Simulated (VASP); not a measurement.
# LuPd (Pm-3m) in VASP: single point with LDA

Aim: the single point of LuPd with LDA.

All numbers are computed with VASP 6.6.1; they aren't measurements. Logs are shortened: lines on timing, memory, paths and dates and some standing lists are left out, and cuts for length are marked.

## (1) Starting point

It takes space group Pm-3m (No. 221, cubic). The conventional cell has a = 3.449 Å, b = 3.449 Å, c = 3.449 Å, α = 90.00°, β = 90.00°, γ = 90.00°. Around Lu (site symmetry m-3m) lie 8 Pd at 2.99 Å. Around Pd (site symmetry m-3m) lie 8 Lu at 2.99 Å.

## (2) Single point, LDA, non-collinear spin, zero start, spin-orbit coupling

Input file INCAR:

```
  PREC = Accurate
  ENCUT = 520
  EDIFF = 1E-6
  ISMEAR = -1
  SIGMA = 0.05
  LREAL = False
  LASPH = True
  NELM = 150
  ALGO = Normal
  ISIF = 2
  LWAVE = False
  LCHARG = True
  LNONCOLLINEAR = True
  MAGMOM = 0 0 0 0 0 0
  LORBIT = 11
  LSORBIT = True
  GGA_COMPAT = False
  LORBMOM = True
  LMAXMIX = 4
  GGA = CA
  LVHAR = True
  NBANDS = 47
```

Input file KPOINTS:

```
Automatic mesh
0
Gamma
  6 6 6
```

Input file POSCAR:

```
LuPd
1.0
    3.4488140800      0.0000000000      0.0000000000
    0.0000000000      3.4488140800      0.0000000000
    0.0000000000      0.0000000000      3.4488140800
Lu Pd
1 1
Direct
    0.0000000000      0.0000000000      0.0000000000
    0.5000000000      0.5000000000      0.5000000000
```

Potentials or basis: VASP PAW PBE potentials, release 64 (Lu, Pd).

On the command line:

```bash
> cat potpaw_PBE.64/Lu/POTCAR potpaw_PBE.64/Pd/POTCAR > POTCAR
> mpirun -np 1 vasp_ncl > vasp.out
```

OUTCAR:

```text
PREC = Accurate
   ENCUT = 520
   EDIFF = 1E-6
   ISMEAR = -1
   LREAL = False
   LASPH = True
   NELM = 150
   ISIF = 2
   LNONCOLLINEAR = True
   LORBIT = 11
   LSORBIT = True
   GGA = CA

 ion  position               nearest neighbor table
   1  0.000  0.000  0.000-   2 2.99   2 2.99   2 2.99   2 2.99   2 2.99   2 2.99   2 2.99   2 2.99

   2  0.500  0.500  0.500-   1 2.99   1 2.99   1 2.99   1 2.99   1 2.99   1 2.99   1 2.99   1 2.99

  LATTYP: Found a simple cubic cell.
 ALAT       =     3.4488140800

  Lattice vectors:

 A1 = (   3.4488140800,   0.0000000000,   0.0000000000)
 A2 = (   0.0000000000,   3.4488140800,   0.0000000000)
 A3 = (   0.0000000000,   0.0000000000,   3.4488140800)

Analysis of symmetry for initial positions (statically):
=====================================================================
 Subroutine PRICEL returns:
 Original cell was already a primitive cell.

 Routine SETGRP: Setting up the symmetry group for a
 simple cubic supercell.

 Subroutine GETGRP returns: Found 48 space group operations
 (whereof 48 operations were pure point group operations)
 out of a pool of 48 trial point group operations.

The static configuration has the point symmetry O_h .

Analysis of symmetry for dynamics (positions and initial velocities):
=====================================================================
 Subroutine PRICEL returns:
 Original cell was already a primitive cell.

 Routine SETGRP: Setting up the symmetry group for a
 simple cubic supercell.

 Subroutine GETGRP returns: Found 48 space group operations
 (whereof 48 operations were pure point group operations)
 out of a pool of 48 trial point group operations.

The dynamic configuration has the point symmetry O_h .

Analysis of structural, dynamic, and magnetic symmetry:
=====================================================================
 Subroutine PRICEL returns:
 Original cell was already a primitive cell.

 Routine SETGRP: Setting up the symmetry group for a
 simple cubic supercell.

 Subroutine GETGRP returns: Found 48 space group operations
 (whereof 48 operations were pure point group operations)
 out of a pool of 48 trial point group operations.

The overall configuration has the point symmetry O_h .

 Subroutine INISYM returns: Found 48 space group operations
 (whereof 48 operations are pure point group operations),
 and found     1 'primitive' translations

----------------------------------------------------------------------------------------

                                     Primitive cell

  volume of cell :      41.0213

  direct lattice vectors                    reciprocal lattice vectors
     3.448814080  0.000000000  0.000000000     0.289954743  0.000000000  0.000000000
     0.000000000  3.448814080  0.000000000     0.000000000  0.289954743  0.000000000
     0.000000000  0.000000000  3.448814080     0.000000000  0.000000000  0.289954743

  length of vectors
     3.448814080  3.448814080  3.448814080     0.289954743  0.289954743  0.289954743

  position of ions in fractional coordinates (direct lattice)
     0.000000000  0.000000000  0.000000000
     0.500000000  0.500000000  0.500000000

  ion indices of the primitive-cell ions
   primitive index   ion index
                 1           1
                 2           2

----------------------------------------------------------------------------------------

 KPOINTS: Automatic mesh

Automatic generation of k-mesh.
 Grid dimensions read from file:
 generate k-points for:    6    6    6

 Generating k-lattice:

  Cartesian coordinates                     Fractional coordinates (reciprocal lattice)
     0.048325790  0.000000000  0.000000000     0.166666667  0.000000000  0.000000000
     0.000000000  0.048325790  0.000000000     0.000000000  0.166666667  0.000000000
     0.000000000  0.000000000  0.048325790     0.000000000  0.000000000  0.166666667

  Length of vectors
     0.048325790  0.048325790  0.048325790

  Shift w.r.t. Gamma in fractional coordinates (k-lattice)
     0.000000000  0.000000000  0.000000000

 Subroutine IBZKPT returns following result:
 ===========================================

 Found     20 irreducible k-points:

 Following reciprocal coordinates:
            Coordinates               Weight
  0.000000  0.000000  0.000000      1.000000
  0.166667  0.000000  0.000000      6.000000
  0.333333  0.000000  0.000000      6.000000
[... 47 lines left out ...]
   NUPDOWN=      -1.0000    fix difference up-down
   EMIN   =  10.00;   EMAX   =-10.00  energy-range for DOS
   EFERMI =   0.00;   METHOD = LEGACY
   ISMEAR =    -1;   SIGMA  =   0.05  broadening in eV -4-tet -1-fermi 0-gaus
   EFERMI_NEDOS =   21; number of points for ismear=-14 and -15
   IALGO  =     38    algorithm
   IMIX   =      4    mixing-type and parameters
     AMIX     =   0.40;   BMIX     =  1.00
     AMIX_MAG =   1.60;   BMIX_MAG =  1.00
  volume/ion in A,a.u.               =      20.51       138.41
  Fermi-wavevector in a.u.,A,eV,Ry     =   1.552724  2.934224 32.803011  2.410953
  Thomas-Fermi vector in A             =   2.657058
   LORBIT       =     11    0 simple, 1 ext, 2 COOP (PROOUT), +10 PAW based schemes
   GGA     = CA    functional components
   LHFCALC =     F    Hartree Fock is set to
   AEXX    =    0.0000 exact exchange contribution
   IVDW    =     0    specifies the selected vdW correction
   LEPSILON=     F    determine dielectric tensor
   LRPA    =     F    only Hartree local field effects (RPA)
  energy-cutoff  :      520.00
  volume of cell :       41.02
 maximum number of plane-waves:      2282
 NGX is ok and might be reduce to    28
   NGX = 13   NGY = 13   NGZ = 13

 number of electron      34.9999988 magnetization      -0.0000000      0.0000000      0.0000000

 number of electron      34.9999988 magnetization       0.0000000      0.0000000      0.0000000

 number of electron      34.9999988 magnetization       0.0000000     -0.0000000     -0.0000000

 Free energy of the ion-electron system (eV)
  ---------------------------------------------------
  ext. energy  EPLUGINS =         0.00000000
  ---------------------------------------------------
  free energy    TOTEN  =       -14.24462941 eV

  energy without entropy =      -14.23361993  energy(sigma->0) =      -14.23912467

 E-fermi :   5.4942     XC(G=0): -12.2583

 val. band max:        5.4369761973   @ k =   0.5000   0.3333   0.3333
 cond. band min:       5.5989700701   @ k =   0.3333   0.1667   0.0000
 fundamental gap:      0.1619938728
 Fermi energy:         5.4941626278

 k-point     1 :       0.0000    0.0000    0.0000
  band No.  band energies     occupation
      1     -50.8179      1.00000
      2     -50.8179      1.00000
      3     -25.8031      1.00000
      4     -25.8031      1.00000
      5     -19.5988      1.00000
      6     -19.5988      1.00000
[... 989 lines left out ...]
     46      12.1170      0.00000
     47      13.2245      0.00000

------------------------ aborting loop because EDIFF is reached ----------------------------------------

  FORCE on cell =-STRESS in cart. coord.  units (eV):
  Direction    XX          YY          ZZ          XY          YZ          ZX
  --------------------------------------------------------------------------------------
  -------------------------------------------------------------------------------------
  Total       -2.3328467     -2.3328467     -2.3328467      0.0000000      0.0000000      0.0000000
  in kB      -91.1144883    -91.1144883    -91.1144883      0.0000000      0.0000000      0.0000000
  external PRESSURE =     -91.1144883 kB  Pullay stress =       0.0000000 kB

 VOLUME and BASIS-vectors are now :
 -----------------------------------------------------------------------------
  energy-cutoff  :      520.00
  volume of cell :       41.02
      direct lattice vectors                 reciprocal lattice vectors
     3.448814080  0.000000000  0.000000000     0.289954743  0.000000000  0.000000000
     0.000000000  3.448814080  0.000000000     0.000000000  0.289954743  0.000000000
     0.000000000  0.000000000  3.448814080     0.000000000  0.000000000  0.289954743

 POSITION                                       TOTAL-FORCE (eV/Angst)
 -----------------------------------------------------------------------------------
      0.00000      0.00000      0.00000         0.000000      0.000000      0.000000
      1.72441      1.72441      1.72441         0.000000      0.000000      0.000000
 -----------------------------------------------------------------------------------
    total drift:                               -0.000000      0.000000      0.000000

  FREE ENERGIE OF THE ION-ELECTRON SYSTEM (eV)
  ---------------------------------------------------
  free  energy   TOTEN  =       -14.2446294074 eV

  energy  without entropy=      -14.2336199315  energy(sigma->0) =      -14.23912467

 orbital moment (x)

 # of ion     p       d       f       tot
 ------------------------------------------------
  1        -0.000  -0.000   0.000   0.000
  2         0.000  -0.000   0.000  -0.000
 ------------------------------------------------
            0.000  -0.000   0.000   0.000

 orbital moment (y)

 # of ion     p       d       f       tot
 ------------------------------------------------
  1        -0.000  -0.000   0.000   0.000
  2        -0.000   0.000   0.000   0.000
 ------------------------------------------------
           -0.000   0.000   0.000   0.000

 orbital moment (z)

 # of ion     p       d       f       tot
 ------------------------------------------------
  1         0.000  -0.000   0.000  -0.000
  2         0.000   0.000   0.000   0.000
 ------------------------------------------------
            0.000  -0.000   0.000  -0.000

 Spin-Orbit-Coupling matrix elements

 Ion:    1  E_soc:     -1.4419188
 l=   1
     0.0000000    -0.2315696    -0.2315696
    -0.2315696     0.0000000    -0.2315696
    -0.2315696    -0.2315696     0.0000000
 l=   2
     0.0000000    -0.0008120     0.0000000    -0.0008120    -0.0021757
    -0.0008120     0.0000000    -0.0016318    -0.0008120    -0.0005439
     0.0000000    -0.0016318     0.0000000    -0.0016318     0.0000000
    -0.0008120    -0.0008120    -0.0016318     0.0000000    -0.0005439
    -0.0021757    -0.0005439     0.0000000    -0.0005439     0.0000000
 l=   3
     0.0000000    -0.0006189     0.0000000     0.0000000     0.0000000    -0.0006305    -0.0037039
    -0.0006189     0.0000000    -0.0010315     0.0000000    -0.0010315    -0.0016504    -0.0006189
     0.0000000    -0.0010315     0.0000000    -0.0025007    -0.0004082    -0.0009808     0.0000000
     0.0000000     0.0000000    -0.0025007     0.0000000    -0.0025007     0.0000000     0.0000000
     0.0000000    -0.0010315    -0.0004082    -0.0025007     0.0000000    -0.0009808     0.0000000
    -0.0006305    -0.0016504    -0.0009808     0.0000000    -0.0009808     0.0000000    -0.0006305
    -0.0037039    -0.0006189     0.0000000     0.0000000     0.0000000    -0.0006305     0.0000000

 Ion:    2  E_soc:     -0.0651531
 l=   1
     0.0000000    -0.0005334    -0.0005334
    -0.0005334     0.0000000    -0.0005334
    -0.0005334    -0.0005334     0.0000000
 l=   2
     0.0000000    -0.0019126     0.0000000    -0.0019126    -0.0084128
    -0.0019126     0.0000000    -0.0063096    -0.0019126    -0.0021032
     0.0000000    -0.0063096     0.0000000    -0.0063096     0.0000000
    -0.0019126    -0.0019126    -0.0063096     0.0000000    -0.0021032
    -0.0084128    -0.0021032     0.0000000    -0.0021032     0.0000000
 l=   3
     0.0000000     0.0000000     0.0000000     0.0000000     0.0000000     0.0000000     0.0000000
     0.0000000     0.0000000     0.0000000     0.0000000     0.0000000     0.0000000     0.0000000
     0.0000000     0.0000000     0.0000000     0.0000000     0.0000000     0.0000000     0.0000000
     0.0000000     0.0000000     0.0000000     0.0000000     0.0000000     0.0000000     0.0000000
     0.0000000     0.0000000     0.0000000     0.0000000     0.0000000     0.0000000     0.0000000
     0.0000000     0.0000000     0.0000000     0.0000000     0.0000000     0.0000000     0.0000000
     0.0000000     0.0000000     0.0000000     0.0000000     0.0000000     0.0000000     0.0000000

 total charge

# of ion       s       p       d       f       tot
--------------------------------------------------
    1        2.318   6.093   0.786  13.994  23.190
    2        0.562   0.375   8.496   0.000   9.434
--------------------------------------------------
tot          2.880   6.468   9.282  13.994  32.624

 magnetization (x)

# of ion       s       p       d       f       tot
--------------------------------------------------
    1        0.000   0.000   0.000   0.000   0.000
    2        0.000  -0.000   0.000   0.000   0.000
--------------------------------------------------
tot          0.000  -0.000   0.000   0.000   0.000

 magnetization (y)

# of ion       s       p       d       f       tot
--------------------------------------------------
    1        0.000   0.000   0.000  -0.000   0.000
    2       -0.000   0.000  -0.000   0.000  -0.000
--------------------------------------------------
tot          0.000   0.000  -0.000  -0.000   0.000

 magnetization (z)

# of ion       s       p       d       f       tot
--------------------------------------------------
    1       -0.000   0.000   0.000   0.000  -0.000
    2       -0.000  -0.000   0.000   0.000  -0.000
--------------------------------------------------
tot         -0.000  -0.000   0.000   0.000  -0.000
```

Run time: 51 s. Hardware: 1 thread of Intel Xeon Platinum 8488C (Sapphire Rapids), shared host; peak memory 0.24 GiB.

What came out:

```yaml
Free_energy: -14.2446 eV
Pressure: -9.1 GPa
Net_moment: 0.00 μB per cell
Valence_electrons_inside_the_program's_atomic_spheres: Lu 23.19; Pd 9.43
```

Moments on the atoms (μB; x, y, z):
```
Lu  0.00 0.00 0.00
Pd  0.00 0.00 0.00
```

Caveat: the PAW data sets were made with another functional, which shifts forces and pressure a little.
